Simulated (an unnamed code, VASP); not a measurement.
# Cross-check of CeSb between VASP and the unnamed code, part 2 of 2

Wanted: the spread between two codes on one cell, functional and k mesh.

VASP 6.6.1 and the unnamed code.

So far: The structure; VASP: single point, PBE, DFT+U.

The database entry behind the starting cell differs from later determinations by our own check (about 0.3 % short), so it need not match the best structure at ambient conditions.

In doubt: a part-filled 4f shell, where there is one, can sit in one of many states, so energies may not be the lowest and differences between runs may mislead; derivatives with an open 4f shell can jump between states, which bears on forces and vibrations.

### 3. The unnamed code: single point, PBE, DFT+U

Level of this step: the unnamed code beside VASP: Kohn-Sham DFT, plane waves, PBE, DFT+U (unnamed code).

The unnamed code runs on its default PAW (the set named soft_2) files.

The same cell, functional, mesh and smearing now go to the unnamed code, which takes its cutoff from its data sets.

Input file input.yaml:

```yaml
crystal:
  lattice:
    - [0.0, 3.1995, 3.1995]
    - [6.399, 0.0, 6.399]
    - [6.399, 3.1995, 3.1995]
  atoms:
    - { symbol: Ce, position: [0.0, 0.0, 0.0], spin: 1.0 }
    - { symbol: Ce, position: [0.0, 0.5, 0.0], spin: -1.0 }
    - { symbol: Sb, position: [0.5, 0.0, 0.5] }
    - { symbol: Sb, position: [0.5, 0.5, 0.5] }
hamiltonian:
  xc: pbe
  pseudopotentials: { kind: paw }
  hubbard: { sites: [{ species: Ce, l: f, u_eff: 6.0 }] }
magnetization:
  spin_polarized: true
kpoints:
  mp_grid: { grid: [12, 6, 12] }
scf:
  occupations: { method: fermi_dirac, width: 0.1 }
  n_extra_bands: 8
output:
  forces: true
  stress: true
  eigenvalues: true
  write_density: true
  write_potential: true
  elf: true
  volumetric_format: npy
```

Started as:

```
$ dft run input.yaml --threads 2 --pin off --max-ram 4608MiB --backend cpu --events-out ev --progress --plain --runs-dir out
```

Numbers of over 12 decimals in the logs are rounded to 6 here.

Output:

```text
basis.fft_grid_basis auto: the FFT boxes are laid along the combinations [[1, 0, 0], [-1, 1, 0], [0, -1, 1]] of the cell's own vectors, 4.525, 7.837 and 4.525 Å long. The dense box has 32×54×32 points. Along the cell's own vectors, as sized, it would have 32×64×54, 2.00 times as many. basis.fft_grid_basis: typed keeps the cell's own vectors: state it where this run's energies or levels are differenced outside the eng [...]
Ce: projections on atomic orbitals take those of the free atom [Kr 4d10] 4f1 5s2 5p6 5d1 6s2, of charge +0.00 (hamiltonian.pseudopotentials.projection_atoms); the dataset's partial waves leave at most 1.4e-5 of an orbital's norm unspanned inside its sphere
Sb: projections on atomic orbitals take those of the free atom [Kr] 4d10 5s2 5p3, of charge +0.00 (hamiltonian.pseudopotentials.projection_atoms); the dataset's partial waves leave at most 3.6e-6 of an orbital's norm unspanned inside its sphere
scf.n_extra_bands = 8 over 27 filled bands (N_el = 54.0): the run solves 35 bands
Engine: dft, aarch64-unknown-linux-gnu
Pseudopotentials: kind: paw
Pseudopotential: Ce, paw, valence charge 12, recommended cutoff 420 eV (normal), Ce.paw
Pseudopotential: Sb, paw, valence charge 15, recommended cutoff 420 eV (normal), Sb.paw
Functional definition: PBE
  parameter kappa = 0.804
  parameter beta = 0.066725
  exchange = pbe_x(kappa = kappa, mu = beta*pi^2/3)
  correlation = pbe_c(beta = beta)
Crystal: 4 atoms, lattice volume = 131.011 Å³
Basis set: ecut = 420 eV, 2541 PW (Γ), FFT grids on a1, −a1+a2, −a2+a3, exchange–correlation on 64×108×64 points (8 copies of the dense FFT grid, shifted against one another)
Bands: 49, of which v1, the nominal top of the filled ones, is band 27 counted from 1 (26 counted from 0)
Symmetry: 16 space group operations
Space group: P4/mmm (ITA 123), of the structure as read, at distance tolerance 5.1e-5 Å
Magnetic group: BNS 123.350 (UNI 1010), of the structure as read, at distance tolerance 5.1e-5 Å
k-points: 100 of 864
Non-local potential: Ce, projectors of the file, l = 0: 3, l = 1: 2, l = 2: 2, l = 3: 3
Non-local potential: Sb, projectors of the file, l = 0: 2, l = 1: 2, l = 2: 2, l = 3: 2
PAW form: soft (Blöchl's): semilocal exchange-correlation on the pseudo side does not see the compensation charge
PAW one-centre angular grid: Ce, 590 points (default); XC on 64 Gauss nodes
PAW one-centre angular grid: Sb, 590 points (default); XC on 64 Gauss nodes
Initial density: superposition of atomic densities (chi_scale 0.1, normalization cell, long waves kept (reshape's long-wave potential 0.00 eV rms))
Starting magnetic order: antiferromagnet; a translation exchanges its spin sublattices: spin-degenerate at every k-point
Initial wavefunctions: pseudopotential atomic-orbital guess
Functional: x = pbe(κ = 0.804, μ = 0.219515), c = pbe(β = 0.066725)
SCF iter   1: F=—  HF=-26124.613695 eV  |F-HF|=—  |Δ(HF+E_count)|=         —  Δρ=5.66e-2 (↑5.66e-2 ↓5.66e-2)  dr2=3.62e0  dr2_m=1.10e0  M=-0.000 μB ∫|m|=2.066 μB  β_m=0.30  ethr=3.10e-3  ⟨swp⟩=5.8  Hψ=42759  notcnv=0  defer=215
preconditioner: auto → Kerker (q_TF=auto, 2.354 Å⁻¹)  [metal: Δε(μ)=0.001 eV  Ē_g=6.287 eV  σ=0.100 eV  W_gap=0.00  n_scr=28 (ndim 8)  ℏωp=13.8 eV  f_vac=0.001  D(μ)=15.76/eV (n_scr^D=228)]
spin=Collinear: Kerker preconditioning applied to the charge; magnetization (m = ρ↑ − ρ↓) channel mixes plain (no charge-response kernel on spin).
SCF iter   2: F=—  HF=-26123.849984 eV  |F-HF|=—  |Δ(HF+E_count)|=   7.64e-1  Δρ=4.03e-2 (↑4.03e-2 ↓4.03e-2)  dr2=1.75e0  dr2_m=5.75e-1  M=0.000 μB ∫|m|=2.072 μB  β_m=0.64  ethr=3.10e-3  ⟨swp⟩=3.9  Hψ=19066  notcnv=0
SCF iter   3: F=—  HF=-26123.417388 eV  |F-HF|=—  |Δ(HF+E_count)|=   4.33e-1  Δρ=3.12e-3 (↑3.12e-3 ↓3.12e-3)  dr2=2.76e-2  dr2_m=1.69e-3  M=-0.000 μB ∫|m|=2.078 μB  β_m=0.80  ethr=3.10e-3  ⟨swp⟩=5.0  Hψ=33405  notcnv=0  defer=2
SCF iter   4: F=—  HF=-26123.445030 eV  |F-HF|=—  |Δ(HF+E_count)|=   2.76e-2  Δρ=9.08e-4 (↑9.07e-4 ↓9.08e-4)  dr2=3.35e-3  dr2_m=1.24e-4  M=0.000 μB ∫|m|=2.094 μB  β_m=0.90  ethr=5.12e-5  ⟨swp⟩=2.5  Hψ=21571  notcnv=0  defer=2
SCF iter   5: F=—  HF=-26123.447690 eV  |F-HF|=—  |Δ(HF+E_count)|=   2.66e-3  Δρ=2.11e-4 (↑2.11e-4 ↓2.11e-4)  dr2=3.35e-4  dr2_m=4.21e-6  M=0.000 μB ∫|m|=2.102 μB  β_m=0.95  ethr=6.20e-6  ⟨swp⟩=2.0  Hψ=15584  notcnv=0
SCF iter   6: F=—  HF=-26123.447729 eV  |F-HF|=—  |Δ(HF+E_count)|=   3.87e-5  Δρ=8.68e-5 (↑8.68e-5 ↓8.67e-5)  dr2=3.78e-5  dr2_m=1.24e-6  M=-0.000 μB ∫|m|=2.103 μB  β_m=0.98  ethr=6.20e-7  ⟨swp⟩=2.0  Hψ=16432  notcnv=0
Bands: 35, of which v1, the nominal top of the filled ones, is band 27 counted from 1 (26 counted from 0)
Initial density: handed on by an earlier stage of this run
SCF iter   1: F=—  HF=-26123.446483 eV  |F-HF|=—  |Δ(HF+E_count)|=         —  Δρ=1.17e-2 (↑1.17e-2 ↓1.17e-2)  dr2=7.76e-2  dr2_m=8.27e-2  M=0.000 μB ∫|m|=2.156 μB  ethr=1.85e-6  ⟨swp⟩=10.0  Hψ=45197  notcnv=0
iteration 1: the SCF starts in the orbital order of the open f shells that the search before it chose, by its bands or by converging an SCF in each of two, with that order's moments; no other order was found more than 0.2 meV higher (one found slightly lower counts as degenerate)
preconditioner: auto → Kerker (q_TF=auto, 2.354 Å⁻¹)  [metal: Δε(μ)=0.020 eV  Ē_g=8.722 eV  σ=0.100 eV  W_gap=0.05  n_scr=28 (ndim 8)  ℏωp=17.8 eV  f_vac=0.002  D(μ)=0.82/eV (n_scr^D=2)]
spin=Collinear: Kerker preconditioning applied to the charge; magnetization (m = ρ↑ − ρ↓) channel mixes plain (no charge-response kernel on spin).
SCF iter   2: F=—  HF=-26123.465963 eV  |F-HF|=—  |Δ(HF+E_count)|=   1.95e-2  Δρ=1.26e-3 (↑1.26e-3 ↓1.26e-3)  dr2=8.02e-3  dr2_m=7.48e-4  M=0.000 μB ∫|m|=2.179 μB  β_m=0.30  ethr=1.85e-6  ⟨swp⟩=9.2  Hψ=29156  notcnv=0
SCF iter   3: F=—  HF=-26123.465334 eV  |F-HF|=—  |Δ(HF+E_count)|=   6.28e-4  Δρ=9.31e-4 (↑9.31e-4 ↓9.31e-4)  dr2=4.30e-3  dr2_m=4.21e-4  M=0.000 μB ∫|m|=2.182 μB  β_m=0.65  ethr=1.85e-6  ⟨swp⟩=2.6  Hψ=11535  notcnv=0
SCF iter   4: F=—  HF=-26123.464800 eV  |F-HF|=—  |Δ(HF+E_count)|=   5.35e-4  Δρ=8.85e-5 (↑8.85e-5 ↓8.85e-5)  dr2=2.08e-5  dr2_m=3.63e-6  M=0.000 μB ∫|m|=2.192 μB  β_m=0.76  ethr=1.85e-6  ⟨swp⟩=3.2  Hψ=14844  notcnv=0
SCF iter   5: F=—  HF=-26123.464812 eV  |F-HF|=—  |Δ(HF+E_count)|=   1.24e-5  Δρ=2.43e-5 (↑2.43e-5 ↓2.43e-5)  dr2=1.98e-6  dr2_m=1.00e-7  M=-0.000 μB ∫|m|=2.193 μB  β_m=0.88  ethr=3.85e-8  ⟨swp⟩=2.8  Hψ=12902  notcnv=0  defer=6
SCF iter   6: F=—  HF=-26123.464814 eV  |F-HF|=—  |Δ(HF+E_count)|=   1.78e-6  Δρ=6.08e-6 (↑6.07e-6 ↓6.08e-6)  dr2=2.36e-7  dr2_m=2.98e-9  M=0.000 μB ∫|m|=2.194 μB  β_m=0.94  ethr=3.67e-9  ⟨swp⟩=2.8  Hψ=13112  notcnv=0  defer=9
SCF iter   7: F=-26123.464814 eV  HF=-26123.464814 eV  |F-HF|=4.55e-9  |Δ(HF+E_count)|=   6.81e-8  Δρ=1.91e-6 (↑1.91e-6 ↓1.91e-6)  dr2=2.75e-8  dr2_m=9.38e-11  M=0.000 μB ∫|m|=2.194 μB  ethr=1.85e-10  ⟨swp⟩=21.8  Hψ=75972  notcnv=0
SCF 1 converged in 7 iterations: F = -26123.464814 eV  dr2 = 2.75e-8
  greatest PAW one-centre occupation: 0.995 electrons in one spin orbital (limit 2), on the Sb atom at site 3 (counted from 0), in its partial waves of l = 2
SCF converged after 13 iterations (6 of them in the search for the orbital order of the open f shells)
Magnetization: 0.0000 μB (27.0000 up, 27.0000 down)
Absolute magnetization: 2.1597 μB (∫|ρ↑−ρ↓|, with the PAW one-centre terms)
Spin contamination: 1.0048 ħ² per cell (⟨S²⟩ above its minimum at these occupations)
Per-site moments (μB) at R_I (Å): [(1.002501, 1.319794), (-1.002500, 1.319794), (0.00872642, 1.319794), (-0.00872661, 1.319794)]
Free energy (F): -26123.464814 eV
Harris-Foulkes:  -26123.464814 eV  (|F-HF|=4.55e-9)
Internal energy: -26123.442855 eV  (E = F + TS)
E sigma→0 (E₀):  -26123.453835 eV
Entropy (-TS):   -0.021959 eV (-5.490 meV/atom)
Fermi energy:    10.539142 eV
--- Per-component energies (eV) ---
  E_band       = -394.956935
  E_kinetic    = 1151.749309
  E_local      = -4221.078173  (includes V_loc(G=0)·N_el)
  E_nonlocal   = 650.164741
  E_hartree    = 1820.429482
  E_xc         = -721.731049
  E_vxc        = -686.042032  (∫ρ·V_xc dr)
  E_hubbard    = 0.354636  (on-site DFT+U / exact-exchange correction)
  E_vhub       = -5.630419  (the Hubbard potential's part of the band-sum identity)
  E_paw        = -20113.449077  (= ΣΔE_a)
  E_vpaw       = -924.972809  (= ΣTr[D̂ρ^β])
  E_aug_tail   = -0.000003  (compensation charges beyond the density's cutoff)
  E_ewald      = -4689.882720
  E_smearing   = -0.021959  (= −TS)
  E_closure    = 0.000000  (closes the sum)
  Σ components = -26123.464814   (vs F -26123.464814, Δ=0.00e0)
--- Forces (eV/Å), atoms counted from 1 ---
  atom   1  Ce     0.00000000     0.00000000    -0.00000000
  atom   2  Ce     0.00000000     0.00000000     0.00000000
  atom   3  Sb     0.00000000     0.00000000    -0.00000000
  atom   4  Sb     0.00000000     0.00000000    -0.00000000
  max |Σ_I F_I| component: 6.31e-29 eV/Å
--- Stress (GPa, compression-positive) ---
        2.703586      -0.000000       0.000000
        0.000000       2.711088      -0.000000
        0.000000      -0.000000       2.711088
  P = ⅓ Tr σ = 2.7086 GPa (27.086 kbar)
--- Band table (eV; the first three rows and the last of 200) ---
  k-point 0 ↑: bands = [... 23 lower, 10.2308, 10.2308, 10.9951, 10.9957, 10.9957, 11.6011, 11.6011, 11.6123, ... 4 higher]
  k-point 1 ↑: bands = [... 23 lower, 10.0635, 10.3985, 10.5623, 10.5628, 10.6048, 11.7331, 11.7403, 11.8645, ... 4 higher]
  k-point 2 ↑: bands = [... 23 lower, 9.4542, 9.6874, 9.9295, 9.9299, 11.1028, 11.9947, 12.0034, 12.0878, ... 4 higher]
  k-point 99 ↓: bands = [... 23 lower, 8.8612, 8.8612, 8.8679, 8.8679, 12.7310, 12.7310, 12.8134, 12.8134, ... 4 higher]
Occupation matrices written to <dir>
```

Run time: 2.9 min. Hardware: 2 threads of Arm Neoverse V1, shared host; peak memory 1.3 GiB.

The run ends at a pressure of 2.71 GPa.

### 4. Side by side

Known differences besides the PAW data sets themselves: U acts on the PAW sphere in VASP and on atomic orbitals in the unnamed code, so only states and trends compare; the data sets hold 54 valence electrons in the unnamed code (default PAW (the set named soft_2) files) and 34 in VASP; the cutoff is 420 eV in the unnamed code and 350 eV in VASP; site moments are counted in spheres of each program's own size. Total energies have different zeros and are not compared.

The two programs side by side:

```tsv
quantity	unnamed code	VASP	difference
pressure (GPa)	2.71	-0.71	+3.42
moment on Ce1 (μB)	1.00	0.80	+0.20
moment on Ce2 (μB)	-1.00	-0.80	-0.20
```

### 5. Summary of results

- difference in moment on Ce1 (single point, PBE, DFT+U): 0.20 μB

What this shows: The difference in moment on Ce1 is 0.20 μB (single point, PBE, DFT+U). How closely two codes agree says nothing of how well the functional describes the real material.

[Lines on the potential files, build, host, timing and source positions are cut from VASP's logs without a mark.]

[Logs are printed without paths, hosts, clocks, repeated set-up lines and the standing remarks that a program may print on its own settings, such as how far it seeks lower states.]

[Hosts, paths, dates, database ids (printed as entryN), source tags and the programs' standing remarks are cut or masked in the printed files.]
